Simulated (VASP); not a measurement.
# NiS: what each functional gives, and what it costs, part 3 of 10

Aim: the band gap of NiS at many levels of theory on one cell, with the cost of each. The start is a cell from a database of measured crystal structures.

VASP 6.6.1, plane waves and PAW; the level of theory is named at each step.

So far. Step 2 (Magnetic order: ferromagnetic): The run ends ferromagnetic with a largest moment of 1.17 μB, and the mesh shows no gap. Step 3 (Magnetic order: antiferromagnetic within the cell): The energy lies -148.8 meV an atom from the first pattern. The run ends antiferromagnetic with a largest moment of 1.20 μB, and the mesh shows a gap of 0.66 eV.

**4. Magnetic order: antiferromagnetic, q = (0, 0, 1/2)**

Level of this step: PBEsol, DFT+U (Ni d 4 eV), spin-polarised from an antiferromagnetic start; plane waves and PAW (Ni, S) (VASP).

System of this step: NiS. The structure is hexagonal, space group P6_3/mmc (No. 194). The conventional cell has a = 3.430 Å, b = 3.430 Å, c = 5.340 Å, α = 90.00°, β = 90.00°, γ = 120.00°. Nearest to Ni lie 6 S at 2.39 Å and 2 Ni at 2.67 Å. Nearest to S lie 6 Ni at 2.39 Å. Farther neighbours and most contacts between anions are not listed.

Next, a pattern with opposite moments, which needs a doubled cell; q is given in the reciprocal vectors of the primitive cell.

INCAR

```
SYSTEM = NiS
PREC = Accurate
ENCUT = 400
EDIFF = 1E-06
NELM = 100
ISMEAR = -1
SIGMA = 0.05
LREAL = .FALSE.
ALGO = Normal
GGA = PS
NBANDS = 44
ISPIN = 2
MAGMOM = 1 -1 1 -1 0 0 0 0
LDAU = .TRUE.
LDAUTYPE = 2
LDAUL = 2 -1
LDAUU = 4 0
LDAUJ = 0 0
LDAUPRINT = 1
LASPH = .TRUE.
LMAXMIX = 4
LORBIT = 11
LWAVE = .FALSE.
LCHARG = .FALSE.
KPAR = 8
ISIF = 2
```

POSCAR

```
NiS
1.0
    3.4300000000      0.0000000000      0.0000000000
   -1.7150000000      2.9704671350      0.0000000000
    0.0000000000      0.0000000000     10.6800000000
Ni S
4 4
Direct
    0.0000000000      0.0000000000      0.0000000000
    0.0000000000      0.0000000000      0.5000000000
    0.0000000000      0.0000000000      0.2500000000
    0.0000000000      0.0000000000      0.7500000000
    0.3333333333      0.6666666667      0.1250000000
    0.3333333333      0.6666666667      0.6250000000
    0.6666666667      0.3333333333      0.3750000000
    0.6666666667      0.3333333333      0.8750000000
```

KPOINTS

```
Automatic mesh
0
Gamma
8 8 2
0 0 0
```

PAW data sets: Ni and S (PBE family, release 64).

Command:

```console
$ mpirun -np 8 vasp_std
```

What it wrote:

```text
[banner, memory and clock lines left out]
running    8 mpi-ranks, on    1 nodes
 distrk:  each k-point on    1 cores,    8 groups
 distr:  one band on    1 cores,    1 groups

 POSCAR found type information on POSCAR NiS
 POSCAR found :  2 types and       8 ions
 [... a notice as in an earlier step ...]

 [... a notice as in an earlier step ...]

 LDA part: xc-table for (Slater+PW92), standard interpolation
 POSCAR, INCAR and KPOINTS ok, starting setup
 FFT: planning ... GRIDC
 FFT: planning ... GRID_SOFT
 FFT: planning ... GRID
 WAVECAR not read
 entering main loop
       N       E                     dE             d eps       ncg     rms          rms(c)
DAV:   1     0.478510766779E+03    0.47851E+03   -0.23486E+04  3520   0.140E+03
DAV:   2     0.211901748379E+02   -0.45732E+03   -0.43307E+03  3536   0.344E+02
DAV:   3    -0.342925033878E+02   -0.55483E+02   -0.52271E+02  3852   0.134E+02
DAV:   4    -0.369539192460E+02   -0.26614E+01   -0.26193E+01  4280   0.285E+01
DAV:   5    -0.370418075658E+02   -0.87888E-01   -0.87748E-01  4428   0.537E+00    0.265E+01
DAV:   6    -0.383779192182E+02   -0.13361E+01   -0.33095E+01  4256   0.899E+01    0.238E+01
DAV:   7    -0.355885277830E+02    0.27894E+01   -0.13206E+01  4016   0.706E+01    0.106E+01
DAV:   8    -0.364771091668E+02   -0.88858E+00   -0.13861E+00  5312   0.129E+01    0.936E+00
DAV:   9    -0.364682316394E+02    0.88775E-02   -0.36446E-01  5268   0.118E+01    0.633E+00
DAV:  10    -0.363429490975E+02    0.12528E+00   -0.68975E-01  5788   0.125E+01    0.336E+00
DAV:  11    -0.364003847534E+02   -0.57436E-01   -0.33609E-01  4896   0.389E+00    0.158E+00
DAV:  12    -0.364148398588E+02   -0.14455E-01   -0.27428E-02  5552   0.281E+00    0.688E-01
DAV:  13    -0.364168428078E+02   -0.20029E-02   -0.37205E-02  5748   0.388E+00    0.457E-01
DAV:  14    -0.364196596824E+02   -0.28169E-02   -0.20779E-02  4440   0.195E+00    0.259E-01
DAV:  15    -0.364195896020E+02    0.70080E-04   -0.20537E-03  4528   0.267E-01    0.877E-02
DAV:  16    -0.364195839556E+02    0.56465E-05   -0.13317E-04  5672   0.120E-01    0.369E-02
DAV:  17    -0.364195905792E+02   -0.66237E-05   -0.67892E-05  4156   0.652E-02    0.352E-02
DAV:  18    -0.364195949617E+02   -0.43825E-05   -0.88828E-06  4680   0.668E-02    0.162E-02
DAV:  19    -0.364195951619E+02   -0.20021E-06   -0.43777E-06  3696   0.126E-02
   1 F= -.36419595E+02 E0= -.36415772E+02  d E =-.764547E-02  mag=     0.0000
```

Wall time 46 s (8 MPI ranks of AMD EPYC 7R43, shared host); peak memory 2.2 GiB.

OUTCAR, selected parts (step 4):

```text
  LATTYP: Found a hexagonal cell.
 ALAT       =     3.4300000000
 C/A-ratio  =     3.1137026239

 Found     20 irreducible k-points:

   k-points           NKPTS =     20   k-points in BZ     NKDIM =     20   number of bands    NBANDS=     44

   dimension x,y,z NGX =    24 NGY =   24 NGZ =   70
   dimension x,y,z NGXF=    48 NGYF=   48 NGZF=  140

   ENCUT  =  400.0 eV  29.40 Ry    5.42 a.u.   5.59  5.59 17.42*2*pi/ulx,y,z

   NELECT =      64.0000    total number of electrons

atom =   1  type =  1  l = 2

 onsite density matrix

spin component  1

  0.9650  0.0000 -0.0000 -0.0140 -0.0000
  0.0000  0.9739 -0.0000 -0.0000 -0.0140
 -0.0000 -0.0000  0.9586 -0.0000  0.0000
 -0.0140 -0.0000 -0.0000  0.9739  0.0000
 -0.0000 -0.0140  0.0000  0.0000  0.9650

spin component  2

  0.7504 -0.0000 -0.0000  0.2719  0.0000
 -0.0000  0.5637  0.0000  0.0000  0.2719
 -0.0000  0.0000  0.9479  0.0000  0.0000
  0.2719  0.0000  0.0000  0.5637 -0.0000
  0.0000  0.2719  0.0000 -0.0000  0.7504

 occupancies and eigenvectors

  o =  0.3696  v =  0.0000  0.0000  0.0000  0.0000  0.0000 -0.5811  0.0000  0.0000  0.8139 -0.0000      0.0000  0.0000  0.0000  0.0000  0.0000  0.0000  0.0000  0.0000  0.0000  0.0000
  o =  0.3696  v =  0.0000  0.0000  0.0000  0.0000  0.0000 -0.0000 -0.8139 -0.0000  0.0000  0.5811      0.0000  0.0000  0.0000  0.0000  0.0000  0.0000  0.0000  0.0000  0.0000  0.0000
  o =  0.9445  v =  0.0000  0.0000  0.0000  0.0000  0.0000  0.8139  0.0000 -0.0000  0.5811  0.0000      0.0000  0.0000  0.0000  0.0000  0.0000  0.0000  0.0000  0.0000  0.0000  0.0000
  o =  0.9445  v =  0.0000  0.0000  0.0000  0.0000  0.0000 -0.0000  0.5811 -0.0000 -0.0000  0.8139      0.0000  0.0000  0.0000  0.0000  0.0000  0.0000  0.0000  0.0000  0.0000  0.0000
  o =  0.9479  v =  0.0000  0.0000  0.0000  0.0000  0.0000 -0.0000  0.0000  1.0000 -0.0000  0.0000      0.0000  0.0000  0.0000  0.0000  0.0000  0.0000  0.0000  0.0000  0.0000  0.0000
  o =  0.9547  v = -0.8065 -0.0000  0.0000 -0.5913 -0.0000  0.0000  0.0000  0.0000  0.0000  0.0000      0.0000  0.0000  0.0000  0.0000  0.0000  0.0000  0.0000  0.0000  0.0000  0.0000
  o =  0.9547  v = -0.0000  0.5913 -0.0000 -0.0000  0.8065  0.0000  0.0000  0.0000  0.0000  0.0000      0.0000  0.0000  0.0000  0.0000  0.0000  0.0000  0.0000  0.0000  0.0000  0.0000
  o =  0.9586  v =  0.0000 -0.0000 -1.0000  0.0000 -0.0000  0.0000  0.0000  0.0000  0.0000  0.0000      0.0000  0.0000  0.0000  0.0000  0.0000  0.0000  0.0000  0.0000  0.0000  0.0000
  o =  0.9842  v = -0.5913  0.0000 -0.0000  0.8065 -0.0000  0.0000  0.0000  0.0000  0.0000  0.0000      0.0000  0.0000  0.0000  0.0000  0.0000  0.0000  0.0000  0.0000  0.0000  0.0000
  o =  0.9842  v = -0.0000 -0.8065  0.0000  0.0000  0.5913  0.0000  0.0000  0.0000  0.0000  0.0000      0.0000  0.0000  0.0000  0.0000  0.0000  0.0000  0.0000  0.0000  0.0000  0.0000

atom =   2  type =  1  l = 2

 onsite density matrix

spin component  1

  0.7504  0.0000 -0.0000  0.2719 -0.0000
  0.0000  0.5637  0.0000  0.0000  0.2719
 -0.0000  0.0000  0.9479  0.0000  0.0000
  0.2719  0.0000  0.0000  0.5637 -0.0000
 -0.0000  0.2719  0.0000 -0.0000  0.7504

spin component  2

  0.9650 -0.0000 -0.0000 -0.0140 -0.0000
 -0.0000  0.9739 -0.0000 -0.0000 -0.0140
 -0.0000 -0.0000  0.9586 -0.0000  0.0000
 -0.0140 -0.0000 -0.0000  0.9739  0.0000
 -0.0000 -0.0140  0.0000  0.0000  0.9650

 occupancies and eigenvectors

  o =  0.3696  v =  0.5811  0.0000  0.0000 -0.8139 -0.0000  0.0000  0.0000  0.0000  0.0000  0.0000      0.0000  0.0000  0.0000  0.0000  0.0000  0.0000  0.0000  0.0000  0.0000  0.0000
  o =  0.3696  v = -0.0000  0.8139  0.0000  0.0000 -0.5811  0.0000  0.0000  0.0000  0.0000  0.0000      0.0000  0.0000  0.0000  0.0000  0.0000  0.0000  0.0000  0.0000  0.0000  0.0000
  o =  0.9445  v =  0.8139 -0.0000  0.0000  0.5811 -0.0000  0.0000  0.0000  0.0000  0.0000  0.0000      0.0000  0.0000  0.0000  0.0000  0.0000  0.0000  0.0000  0.0000  0.0000  0.0000
  o =  0.9445  v =  0.0000  0.5811 -0.0000  0.0000  0.8139  0.0000  0.0000  0.0000  0.0000  0.0000      0.0000  0.0000  0.0000  0.0000  0.0000  0.0000  0.0000  0.0000  0.0000  0.0000
  o =  0.9479  v = -0.0000  0.0000  1.0000 -0.0000  0.0000  0.0000  0.0000  0.0000  0.0000  0.0000      0.0000  0.0000  0.0000  0.0000  0.0000  0.0000  0.0000  0.0000  0.0000  0.0000
  o =  0.9547  v =  0.0000  0.0000  0.0000  0.0000  0.0000  0.8065 -0.0000  0.0000  0.5913 -0.0000      0.0000  0.0000  0.0000  0.0000  0.0000  0.0000  0.0000  0.0000  0.0000  0.0000
  o =  0.9547  v =  0.0000  0.0000  0.0000  0.0000  0.0000 -0.0000 -0.5913  0.0000 -0.0000 -0.8065      0.0000  0.0000  0.0000  0.0000  0.0000  0.0000  0.0000  0.0000  0.0000  0.0000
  o =  0.9586  v =  0.0000  0.0000  0.0000  0.0000  0.0000 -0.0000  0.0000  1.0000 -0.0000  0.0000      0.0000  0.0000  0.0000  0.0000  0.0000  0.0000  0.0000  0.0000  0.0000  0.0000
  o =  0.9842  v =  0.0000  0.0000  0.0000  0.0000  0.0000 -0.5913 -0.0000  0.0000  0.8065  0.0000      0.0000  0.0000  0.0000  0.0000  0.0000  0.0000  0.0000  0.0000  0.0000  0.0000
  o =  0.9842  v =  0.0000  0.0000  0.0000  0.0000  0.0000 -0.0000  0.8065 -0.0000  0.0000 -0.5913      0.0000  0.0000  0.0000  0.0000  0.0000  0.0000  0.0000  0.0000  0.0000  0.0000

atom =   3  type =  1  l = 2

 onsite density matrix

spin component  1

  0.9650  0.0000 -0.0000  0.0140 -0.0000
[...]
o =  0.9445  v =  0.8139 -0.0000 -0.0000 -0.5811  0.0000  0.0000  0.0000  0.0000  0.0000  0.0000      0.0000  0.0000  0.0000  0.0000  0.0000  0.0000  0.0000  0.0000  0.0000  0.0000
  o =  0.9445  v = -0.0000 -0.5811 -0.0000  0.0000  0.8139  0.0000  0.0000  0.0000  0.0000  0.0000      0.0000  0.0000  0.0000  0.0000  0.0000  0.0000  0.0000  0.0000  0.0000  0.0000
  o =  0.9479  v =  0.0000  0.0000 -1.0000 -0.0000 -0.0000  0.0000  0.0000  0.0000  0.0000  0.0000      0.0000  0.0000  0.0000  0.0000  0.0000  0.0000  0.0000  0.0000  0.0000  0.0000
  o =  0.9547  v =  0.0000  0.0000  0.0000  0.0000  0.0000 -0.8065  0.0000 -0.0000  0.5913 -0.0000      0.0000  0.0000  0.0000  0.0000  0.0000  0.0000  0.0000  0.0000  0.0000  0.0000
  o =  0.9547  v =  0.0000  0.0000  0.0000  0.0000  0.0000  0.0000  0.5913  0.0000 -0.0000 -0.8065      0.0000  0.0000  0.0000  0.0000  0.0000  0.0000  0.0000  0.0000  0.0000  0.0000
  o =  0.9586  v =  0.0000  0.0000  0.0000  0.0000  0.0000  0.0000 -0.0000  1.0000  0.0000  0.0000      0.0000  0.0000  0.0000  0.0000  0.0000  0.0000  0.0000  0.0000  0.0000  0.0000
  o =  0.9842  v =  0.0000  0.0000  0.0000  0.0000  0.0000  0.5913  0.0000 -0.0000  0.8065 -0.0000      0.0000  0.0000  0.0000  0.0000  0.0000  0.0000  0.0000  0.0000  0.0000  0.0000
  o =  0.9842  v =  0.0000  0.0000  0.0000  0.0000  0.0000  0.0000 -0.8065 -0.0000 -0.0000 -0.5913      0.0000  0.0000  0.0000  0.0000  0.0000  0.0000  0.0000  0.0000  0.0000  0.0000

 E-fermi :   8.2510

 spin component 1
 k-point     1 :       0.0000    0.0000    0.0000
  band No.  band energies     occupation
    ...
     26       6.2936      1.00000
     27       6.2936      1.00000
     28       7.1040      1.00000
     29       7.1040      1.00000
     30       7.7559      0.99995
     31       8.2653      0.42919
     32       8.2653      0.42919
     33       9.1279      0.00000
     34       9.1279      0.00000
     35      10.2808      0.00000
    ...

 k-point     2 :       0.1250    0.0000    0.0000
  band No.  band energies     occupation
    ...
     28       6.4816      1.00000
     29       6.8997      1.00000
     30       7.5503      1.00000
     31       7.7676      0.99994
     32       8.1397      0.90258
     33       8.9119      0.00000
     34       9.0103      0.00000
     35       9.6154      0.00000
     36      10.2070      0.00000
     37      13.0535      0.00000
    ...

 k-point     3 :       0.2500    0.0000    0.0000
  band No.  band energies     occupation
    ...
     28       6.3491      1.00000
     29       6.4961      1.00000
     30       6.7414      1.00000
     31       7.3248      1.00000
     32       7.8647      0.99956
     33       8.7689      0.00003
     34       9.0082      0.00000
     35       9.2824      0.00000
     36      10.1578      0.00000
     37      13.0950      0.00000
    ...

 k-point     4 :       0.3750    0.0000    0.0000
  band No.  band energies     occupation
    ...
     28       5.9247      1.00000
     29       6.0888      1.00000
     30       6.5480      1.00000
     31       7.4031      1.00000
     32       7.5707      1.00000
     33       8.5697      0.00170
     34       9.1214      0.00000
     35       9.4617      0.00000
     36      10.1938      0.00000
     37      12.2680      0.00000
    ...

  Total       -0.5522142     -0.5522142     -0.7880686      0.0000000     -0.0000000     -0.0000000
  in kB       -8.1307014     -8.1307014    -11.6033789      0.0000000     -0.0000000     -0.0000000
  external PRESSURE =      -9.2882606 kB  Pullay stress =       0.0000000 kB

  energy-cutoff  :      400.00
  volume of cell :      108.82
      direct lattice vectors                 reciprocal lattice vectors
     3.430000000  0.000000000  0.000000000     0.291545190  0.168323694  0.000000000
    -1.715000000  2.970467135  0.000000000     0.000000000  0.336647387  0.000000000
     0.000000000  0.000000000 10.680000000     0.000000000  0.000000000  0.093632959

 POSITION                                       TOTAL-FORCE (eV/Angst)
 -----------------------------------------------------------------------------------
      0.00000      0.00000      0.00000         0.000000      0.000000     -0.000080
      0.00000      0.00000      5.34000         0.000000      0.000000     -0.000080
      0.00000      0.00000      2.67000         0.000000      0.000000      0.000080
      0.00000      0.00000      8.01000         0.000000      0.000000      0.000080
     -0.00000      1.98031      1.33500        -0.000000      0.000000     -0.000000
     -0.00000      1.98031      6.67500        -0.000000     -0.000000     -0.000000
      1.71500      0.99016      4.00500        -0.000000      0.000000      0.000000
      1.71500      0.99016      9.34500         0.000000      0.000000     -0.000000
 -----------------------------------------------------------------------------------
    total drift:                               -0.000000      0.000000      0.000000

  FREE ENERGIE OF THE ION-ELECTRON SYSTEM (eV)
  ---------------------------------------------------
  free  energy   TOTEN  =       -36.4195951619 eV

  energy  without entropy=      -36.4119496890  energy(sigma->0) =      -36.41577243

 total charge
# of ion       s       p       d       tot
------------------------------------------
    1        0.385   0.460   8.384   9.229
    2        0.385   0.460   8.384   9.229
    3        0.385   0.460   8.384   9.229
    4        0.385   0.460   8.384   9.229
    5        1.320   2.387   0.000   3.707
    6        1.320   2.387   0.000   3.707
    7        1.335   2.342   0.000   3.677
    8        1.335   2.342   0.000   3.677
--------------------------------------------------
tot          6.850  11.301  33.535  51.686

 magnetization (x)
# of ion       s       p       d       tot
------------------------------------------
    1        0.000   0.003   1.261   1.264
    2       -0.000  -0.003  -1.261  -1.264
    3        0.000   0.003   1.261   1.264
    4       -0.000  -0.003  -1.261  -1.264
    5        0.032   0.185   0.000   0.217
    6       -0.032  -0.185   0.000  -0.217
    7        0.000   0.000   0.000   0.000
    8        0.000   0.000   0.000   0.000
--------------------------------------------------
tot          0.000   0.000   0.000   0.000

[... 2 parts as in an earlier step ...]

[... 6 further parts left out ...]
```

The gap is under twice the smearing width, so the edge states are partly filled and the run can't tell a small gap from a semimetal.

Numbers from this step:

* SCF cycles: 19
* electrons: 64
* bands: 44
* irreducible k-points: 20
* symmetry operations: 12
* free energy (TOTEN): -36.42 eV
* energy at zero smearing: -36.42 eV
* Fermi energy: 8.251 eV
* pressure: -0.9288 GPa
* valence top at k: 0, 0, 0
* conduction bottom at k: 0.25, 0.25, 0.5
* least direct gap at k: 0.125, 0.125, 0.5
* gap on the k-mesh: 0.06320 eV
* least direct gap on the k-mesh: 0.7366 eV

Spin moment in the PAW sphere by atom:

| atom | spin moment in the PAW sphere (μB) |
| --- | --- |
| Ni1 | 1.26 |
| Ni2 | -1.26 |
| Ni3 | 1.26 |
| Ni4 | -1.26 |
| S5 | 0.22 |
| S6 | -0.22 |
| S7 | 0.00 |
| S8 | 0.00 |

The energy lies -92.9 meV an atom from the first pattern. The run ends antiferromagnetic with a largest moment of 1.26 μB, and the mesh shows a gap of 0.06 eV.

(Continued in part 4 of 10.)

[Lines on the potential files, build, host, timing and source positions are cut from VASP's logs without a mark.]

[Logs are printed without paths, hosts, clocks, repeated set-up lines and the standing remarks that a program may print on its own settings, such as how far it seeks lower states.]

[Hosts, paths, dates, database ids (printed as entryN), source tags and the programs' standing remarks are cut or masked in the printed files.]

[A measured line is paired with the nearest computed mode of its activity, which favours agreement.]

[In band tables of VASP the shares of atoms and orbitals are scaled to a sum of 1 inside the atoms' spheres.]
